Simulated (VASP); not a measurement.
# NaWO3 in VASP: notebook

Runs on NaWO3. Level: r2SCAN. Tasks: single point.

All numbers are computed with VASP 6.6.1; they aren't measurements. Logs are shortened: lines on timing, memory, paths and dates and some standing lists are left out, and cuts for length are marked.

## 1. The cell of the first run

The structure is cubic, space group Pm-3m (No. 221). The conventional cell has a = 3.735 Å, b = 3.735 Å, c = 3.735 Å, α = 90.00°, β = 90.00°, γ = 90.00°. Within 3.5 Å of Na (site symmetry m-3m) lie 12 O at 2.64 Å and 8 W at 3.23 Å. W (site symmetry m-3m) has 6 O at 1.87 Å within 2.5 Å. Within 2.5 Å of O (site symmetry 4/mmm) lie 2 W at 1.87 Å.

## 2. Single point, r2SCAN (strain -0.030 along x and y, -0.030 along z)

The input, POSCAR:

```
NaWO3
1.0
    3.7345000000      0.0000000000      0.0000000000
    0.0000000000      3.7345000000      0.0000000000
    0.0000000000      0.0000000000      3.7345000000
Na W O
1 1 3
Direct
    0.0000000000      0.0000000000      0.0000000000
    0.5000000000      0.5000000000      0.5000000000
    0.5000000000      0.5000000000      0.0000000000
    0.0000000000      0.5000000000      0.5000000000
    0.5000000000      0.0000000000      0.5000000000
```

The input, INCAR.step1:

```
SYSTEM = NaWO3
PREC = Accurate
ENCUT = 520
ISMEAR = 0
SIGMA = 0.15
LREAL = .FALSE.
LASPH = .TRUE.
NELM = 60
NBANDS = 28
GGA = PE
ALGO = Normal
EDIFF = 1E-4
LWAVE = .TRUE.
LCHARG = .FALSE.
```

The input, INCAR.step2:

```
SYSTEM = NaWO3
PREC = Accurate
ENCUT = 520
EDIFF = 1E-6
ISMEAR = 0
SIGMA = 0.15
LREAL = .FALSE.
LASPH = .TRUE.
NELM = 60
ALGO = Normal
ISIF = 2
LWAVE = .FALSE.
LCHARG = .TRUE.
METAGGA = R2SCAN
LMIXTAU = .TRUE.
LELF = .TRUE.
LVHAR = .TRUE.
NBANDS = 28
ISTART = 1
```

The input, KPOINTS:

```
Automatic mesh
0
G
  12 12 12
  0 0 0
```

Potentials or basis: VASP PAW PBE potentials, release 64 (Na_pv, W_sv, O).

On the command line:

```console
$ cat potpaw_PBE.64/Na_pv/POTCAR potpaw_PBE.64/W_sv/POTCAR potpaw_PBE.64/O/POTCAR > POTCAR
$ cp INCAR.step1 INCAR
$ mpirun -np 1 vasp_std > vasp.out
$ cp INCAR.step2 INCAR
$ mpirun -np 1 vasp_std > vasp.out
```

OUTCAR:

```text
SYSTEM = NaWO3
   PREC = Accurate
   ENCUT = 520
   EDIFF = 1E-6
   ISMEAR = 0
   LREAL = .FALSE.
   LASPH = .TRUE.
   NELM = 60
   ISIF = 2
   METAGGA = R2SCAN
   ISTART = 1

 ion  position               nearest neighbor table
   1  0.000  0.000  0.000-
   2  0.500  0.500  0.500-   3 1.87   4 1.87   5 1.87   3 1.87   5 1.87   4 1.87
   3  0.500  0.500  0.000-   2 1.87   2 1.87
   4  0.000  0.500  0.500-   2 1.87   2 1.87
   5  0.500  0.000  0.500-   2 1.87   2 1.87

  LATTYP: Found a simple cubic cell.
 ALAT       =     3.7345000000

  Lattice vectors:

 A1 = (   3.7345000000,   0.0000000000,   0.0000000000)
 A2 = (   0.0000000000,   3.7345000000,   0.0000000000)
 A3 = (   0.0000000000,   0.0000000000,   3.7345000000)

Analysis of symmetry for initial positions (statically):
=====================================================================
 Subroutine PRICEL returns:
 Original cell was already a primitive cell.

 Routine SETGRP: Setting up the symmetry group for a
 simple cubic supercell.

 Subroutine GETGRP returns: Found 48 space group operations
 (whereof 48 operations were pure point group operations)
 out of a pool of 48 trial point group operations.

The static configuration has the point symmetry O_h .

Analysis of symmetry for dynamics (positions and initial velocities):
=====================================================================
 Subroutine PRICEL returns:
 Original cell was already a primitive cell.

 Routine SETGRP: Setting up the symmetry group for a
 simple cubic supercell.

 Subroutine GETGRP returns: Found 48 space group operations
 (whereof 48 operations were pure point group operations)
 out of a pool of 48 trial point group operations.

The dynamic configuration has the point symmetry O_h .

 Subroutine INISYM returns: Found 48 space group operations
 (whereof 48 operations are pure point group operations),
 and found     1 'primitive' translations

----------------------------------------------------------------------------------------

                                     Primitive cell

  volume of cell :      52.0832

  direct lattice vectors                    reciprocal lattice vectors
     3.734500000  0.000000000  0.000000000     0.267773464  0.000000000  0.000000000
     0.000000000  3.734500000  0.000000000     0.000000000  0.267773464  0.000000000
     0.000000000  0.000000000  3.734500000     0.000000000  0.000000000  0.267773464

  length of vectors
     3.734500000  3.734500000  3.734500000     0.267773464  0.267773464  0.267773464

  position of ions in fractional coordinates (direct lattice)
     0.000000000  0.000000000  0.000000000
     0.500000000  0.500000000  0.500000000
     0.500000000  0.500000000  0.000000000
     0.000000000  0.500000000  0.500000000
     0.500000000  0.000000000  0.500000000

  ion indices of the primitive-cell ions
   primitive index   ion index
                 1           1
                 2           2
                 3           3
                 4           4
                 5           5

----------------------------------------------------------------------------------------

 KPOINTS: Automatic mesh

Automatic generation of k-mesh.
 Grid dimensions read from file:
 generate k-points for:   12   12   12

 Generating k-lattice:

  Cartesian coordinates                     Fractional coordinates (reciprocal lattice)
     0.022314455  0.000000000  0.000000000     0.083333333  0.000000000  0.000000000
     0.000000000  0.022314455  0.000000000     0.000000000  0.083333333  0.000000000
     0.000000000  0.000000000  0.022314455     0.000000000  0.000000000  0.083333333

  Length of vectors
     0.022314455  0.022314455  0.022314455

  Shift w.r.t. Gamma in fractional coordinates (k-lattice)
     0.000000000  0.000000000  0.000000000

 Subroutine IBZKPT returns following result:
 ===========================================

 Found     84 irreducible k-points:

 Following reciprocal coordinates:
            Coordinates               Weight
  0.000000  0.000000  0.000000      1.000000
  0.083333  0.000000  0.000000      6.000000
  0.166667  0.000000  0.000000      6.000000
  0.250000  0.000000  0.000000      6.000000
  0.333333  0.000000  0.000000      6.000000
  0.416667  0.000000  0.000000      6.000000
[... 16 lines left out ...]
  0.333333  0.333333  0.000000     12.000000
  0.416667  0.333333  0.000000     24.000000
 [... further k-points ...]
   k-points           NKPTS =     84   k-points in BZ     NKDIM =     84   number of bands    NBANDS=     28
   number of dos      NEDOS =    301   number of ions     NIONS =      5
   total plane-waves  NPLWV =  21952
   dimension x,y,z NGX =    28 NGY =   28 NGZ =   28
   dimension x,y,z NGXF=    56 NGYF=   56 NGZF=   56
   ions per type =               1   1   3
   NGX,Y,Z   is equivalent  to a cutoff of  12.46, 12.46, 12.46 a.u.
   NGXF,Y,Z  is equivalent  to a cutoff of  24.93, 24.93, 24.93 a.u.
 SYSTEM =  NaWO3
   PREC   = accura    normal or accurate (medium, high low for compatibility)
   ISTART =      1    job   : 0-new  1-cont  2-samecut
   ICHARG =      0    charge: 1-file 2-atom 10-const
   ISPIN  =      1    spin polarized calculation?
   LNONCOLLINEAR =      F non collinear calculations
   LSORBIT =      F    spin-orbit coupling
   LASPH  =      T    aspherical Exc in radial PAW
   ENCUT  =  520.0 eV  38.22 Ry    6.18 a.u.   6.94  6.94  6.94*2*pi/ulx,y,z
   NELM   =     60;   NELMIN=  2; NELMDL=  0     # of ELM steps
   EDIFF  = 0.1E-05   stopping-criterion for ELM
   LREAL  =      F    real-space projection
   EDIFFG = 0.1E-04   stopping-criterion for IOM
   NSW    =      0    number of steps for IOM
   IBRION =     -1    ionic relax: 0-MD 1-quasi-New 2-CG
   NFREE  =      0    steps in history (QN), initial steepest desc. (CG)
   ISIF   =      2    stress and relaxation
   ISYM   =      2    0-nonsym 1-usesym 2-fastsym
   POTIM  = 0.5000    time-step for ionic-motion
   TEBEG  =    0.0;   TEEND  =   0.0 temperature during run
   PSTRESS=    0.0 pullay stress
   NELECT =      39.0000    total number of electrons
   NUPDOWN=      -1.0000    fix difference up-down
   EMIN   =  10.00;   EMAX   =-10.00  energy-range for DOS
   EFERMI =   0.00;   METHOD = LEGACY
   ISMEAR =     0;   SIGMA  =   0.15  broadening in eV -4-tet -1-fermi 0-gaus
   EFERMI_NEDOS =   21; number of points for ismear=-14 and -15
   IALGO  =     38    algorithm
   IMIX   =      4    mixing-type and parameters
     AMIX     =   0.40;   BMIX     =  1.00
     AMIX_MAG =   1.60;   BMIX_MAG =  1.00
  volume/ion in A,a.u.               =      10.42        70.29
  Fermi-wavevector in a.u.,A,eV,Ry     =   1.486611  2.809287 30.069028  2.210011
  Thomas-Fermi vector in A             =   2.599875
   LORBIT       =      0    0 simple, 1 ext, 2 COOP (PROOUT), +10 PAW based schemes
   METAGGA = R2SCAN    functional components
   LHFCALC =     F    Hartree Fock is set to
   AEXX    =    0.0000 exact exchange contribution
   IVDW    =     0    specifies the selected vdW correction
   LEPSILON=     F    determine dielectric tensor
   LRPA    =     F    only Hartree local field effects (RPA)
 non-spin polarized calculation
 Gauss-broadening in eV      SIGMA  =   0.15
  energy-cutoff  :      520.00
  volume of cell :       52.08
 maximum number of plane-waves:      1420
 NGX is ok and might be reduce to    28
   NGX = 13   NGY = 13   NGZ = 13

 number of electron      38.9999956 magnetization

 Free energy of the ion-electron system (eV)
  ---------------------------------------------------
  ext. energy  EPLUGINS =         0.00000000
  ---------------------------------------------------
  free energy    TOTEN  =       -83.58163798 eV

  energy without entropy =      -83.57429163  energy(sigma->0) =      -83.57796481

 E-fermi :   7.6163     XC(G=0): -12.2030

 val. band max:        7.5978111249   @ k =   0.5000   0.1667   0.1667
 cond. band min:       7.6283596592   @ k =   0.1667   0.1667   0.1667
 fundamental gap:      0.0305485343
 Fermi energy:         7.6163257954

 k-point     1 :       0.0000    0.0000    0.0000
  band No.  band energies     occupation
      1     -70.7395      2.00000
      2     -34.5014      2.00000
      3     -34.5014      2.00000
      4     -34.5014      2.00000
      5     -18.6740      2.00000
      6     -18.6740      2.00000
[... 20 lines left out ...]
     27      16.1684      0.00000
     28      20.9343      0.00000

 k-point     2 :       0.0833    0.0000    0.0000
  band No.  band energies     occupation
      1     -70.7394      2.00000
      2     -34.5109      2.00000
      3     -34.5010      2.00000
      4     -34.5010      2.00000
      5     -18.6789      2.00000
      6     -18.6738      2.00000
[... 20 lines left out ...]
     27      16.3033      0.00000
     28      20.6673      0.00000

 k-point     3 :       0.1667    0.0000    0.0000
  band No.  band energies     occupation
      1     -70.7392      2.00000
      2     -34.5367      2.00000
      3     -34.4999      2.00000
      4     -34.4999      2.00000
      5     -18.6922      2.00000
      6     -18.6734      2.00000
[... 20 lines left out ...]
     27      16.6843      0.00000
     28      20.5508      0.00000

 k-point     4 :       0.2500    0.0000    0.0000
  band No.  band energies     occupation
      1     -70.7389      2.00000
      2     -34.5716      2.00000
      3     -34.4984      2.00000
      4     -34.4984      2.00000
      5     -18.7099      2.00000
      6     -18.6729      2.00000
[... 578 lines left out ...]
     27      17.7548      0.00000
     28      18.5523      0.00000

 k-point    23 :       0.3333    0.3333    0.0000
  band No.  band energies     occupation
      1     -70.7376      2.00000
      2     -34.6017      2.00000
      3     -34.6013      2.00000
      4     -34.4924      2.00000
      5     -18.7089      2.00000
      6     -18.6975      2.00000
[... 20 lines left out ...]
     27      17.4442      0.00000
     28      18.4524      0.00000

 k-point    24 :       0.4167    0.3333    0.0000
  band No.  band energies     occupation
      1     -70.7374      2.00000
      2     -34.6265      2.00000
      3     -34.6003      2.00000
      4     -34.4913      2.00000
      5     -18.7114      2.00000
      6     -18.6971      2.00000
[... 20 lines left out ...]
     27      18.0505      0.00000
     28      18.1688      0.00000

 [... further k-points ...]

------------------------ aborting loop because EDIFF is reached ----------------------------------------

  FORCE on cell =-STRESS in cart. coord.  units (eV):
  Direction    XX          YY          ZZ          XY          YZ          ZX
  --------------------------------------------------------------------------------------
  -------------------------------------------------------------------------------------
  Total       11.5839280     11.5839280     11.5839280      0.0000000      0.0000000     -0.0000000
  in kB      356.3436643    356.3436643    356.3436643      0.0000000      0.0000000     -0.0000000
  external PRESSURE =     356.3436643 kB  Pullay stress =       0.0000000 kB

 VOLUME and BASIS-vectors are now :
 -----------------------------------------------------------------------------
  energy-cutoff  :      520.00
  volume of cell :       52.08
      direct lattice vectors                 reciprocal lattice vectors
     3.734500000  0.000000000  0.000000000     0.267773464  0.000000000  0.000000000
     0.000000000  3.734500000  0.000000000     0.000000000  0.267773464  0.000000000
     0.000000000  0.000000000  3.734500000     0.000000000  0.000000000  0.267773464

 POSITION                                       TOTAL-FORCE (eV/Angst)
 -----------------------------------------------------------------------------------
      0.00000      0.00000      0.00000         0.000000      0.000000      0.000000
      1.86725      1.86725      1.86725         0.000000      0.000000      0.000000
      1.86725      1.86725      0.00000         0.000000      0.000000      0.000000
      0.00000      1.86725      1.86725         0.000000      0.000000      0.000000
      1.86725      0.00000      1.86725         0.000000      0.000000      0.000000
 -----------------------------------------------------------------------------------
    total drift:                                0.000000      0.000000      0.000000

  FREE ENERGIE OF THE ION-ELECTRON SYSTEM (eV)
  ---------------------------------------------------
  free  energy   TOTEN  =       -83.5816379793 eV

  energy  without entropy=      -83.5742916350  energy(sigma->0) =      -83.57796481
```

Run time: 8.5 min. Hardware: 1 thread of Intel Xeon 8259CL, shared host; peak memory 0.25 GiB.

What came out:

```yaml
Free_energy: -83.5816 eV
Pressure: 35.6 GPa
Band_gap_on_the_k_mesh: zero (an odd number of electrons rules out a gap without spin polarisation)
```

Levels at points of the mesh, in eV from the Fermi level:
```tsv
k point	band 15	band 16	band 17	band 18	band 19	band 20	band 21	band 22	band 23	band 24
(0.00, 0.00, 0.00)	-5.23	-5.23	-4.66	-4.66	-4.66	-1.81	-1.81	-1.81	2.69	4.10
(0.50, 0.00, 0.00)	-6.44	-6.44	-5.70	-4.79	-4.79	-1.70	1.90	1.90	4.12	5.95
(0.50, 0.50, 0.00)	-7.47	-6.15	-6.15	-5.55	-3.83	1.94	1.94	3.52	5.71	7.60
(0.50, 0.50, 0.50)	-9.68	-9.68	-3.80	-3.80	-3.80	3.58	3.58	3.58	5.20	9.93
```

Caveat: the cell differs from its parent crystal (strain -0.030 along x and y, -0.030 along z); the cell stands under pressure; the PAW data sets were made with another functional, which shifts forces and pressure a little; spin-orbit coupling is left out, which moves the levels of the heavy elements; an odd number of electrons without spin polarisation forces a metal; a magnetic or distorted state may lie lower.

## 3. Single point, r2SCAN (strain -0.030 along x and y, +0.000 along z)

POSCAR, as its differences from that of step 2:

```diff
@@ -4,3 +4,3 @@
     0.0000000000      3.7345000000      0.0000000000
-    0.0000000000      0.0000000000      3.7345000000
+    0.0000000000      0.0000000000      3.8500000000
 Na W O
```

The input, INCAR.step1:

```
PREC = Accurate ; ENCUT = 520
ISMEAR = 0 ; SIGMA = 0.15
LREAL = False ; LASPH = True
NELM = 80 ; NBANDS = 28
GGA = PE ; ALGO = Normal
EDIFF = 1E-4 ; LWAVE = True
LCHARG = False
```

The input, INCAR.step2:

```
PREC = Accurate ; ENCUT = 520
EDIFF = 1E-6 ; ISMEAR = 0
SIGMA = 0.15 ; LREAL = False
LASPH = True ; NELM = 80
ALGO = Normal ; ISIF = 2
LWAVE = False ; LCHARG = False
METAGGA = R2SCAN ; LMIXTAU = True
NBANDS = 28 ; ISTART = 1
```

The input, KPOINTS:

```
Automatic mesh
0
Gamma
  12 12 12
```

Potentials or basis: VASP PAW PBE potentials, release 64 (Na_pv, W_sv, O).

On the command line:

```console
$ cat potpaw_PBE.64/Na_pv/POTCAR potpaw_PBE.64/W_sv/POTCAR potpaw_PBE.64/O/POTCAR > POTCAR
$ cp INCAR.step1 INCAR
$ mpirun -np 1 vasp_std > vasp.out
$ cp INCAR.step2 INCAR
$ mpirun -np 1 vasp_std > vasp.out
```

It took 21 min on 1 thread of Intel Xeon 8259CL, shared host; peak memory 0.37 GiB.

Results (log left out):

| Property | Result |
| --- | --- |
| Free energy | -83.8240 eV |
| Pressure | 25.3 GPa |
| Band gap on the k mesh | zero (an odd number of electrons rules out a gap without spin polarisation) |

Stress tensor (GPa, compression positive):
```
31.11  0.00  0.00
 0.00 31.11  0.00
 0.00  0.00 13.53
```

Levels at points of the mesh, in eV from the Fermi level:
| k point | band 16 | band 17 | band 18 | band 19 | band 20 | band 21 | band 22 | band 23 |
| --- | --- | --- | --- | --- | --- | --- | --- | --- |
| (0.00, 0.00, 0.00) | -4.95 | -4.52 | -4.51 | -4.51 | -1.72 | -1.72 | -1.70 | 2.63 |
| (0.50, 0.00, 0.00) | -6.11 | -5.42 | -4.67 | -4.57 | -1.60 | 1.98 | 2.00 | 3.67 |
| (0.50, 0.50, 0.00) | -5.72 | -5.72 | -5.47 | -3.70 | 2.05 | 2.05 | 3.60 | 4.84 |
| (0.00, 0.00, 0.50) | -6.32 | -5.52 | -4.69 | -4.69 | -1.62 | 1.52 | 1.52 | 4.17 |
| (0.50, 0.00, 0.50) | -6.02 | -5.98 | -5.46 | -3.67 | 1.56 | 2.02 | 3.30 | 5.67 |
| (0.50, 0.50, 0.50) | -9.22 | -3.68 | -3.64 | -3.64 | 3.35 | 3.35 | 3.64 | 5.28 |

Caveat: the cell differs from its parent crystal (strain -0.030 along x and y, +0.000 along z); the stress differs along the axes, from 14 to 31 GPa; the PAW data sets were made with another functional, which shifts forces and pressure a little; spin-orbit coupling is left out, which moves the levels of the heavy elements; an odd number of electrons without spin polarisation forces a metal; a magnetic or distorted state may lie lower.

The gap in the log of VASP goes by the Fermi energy; the results here count the filled bands.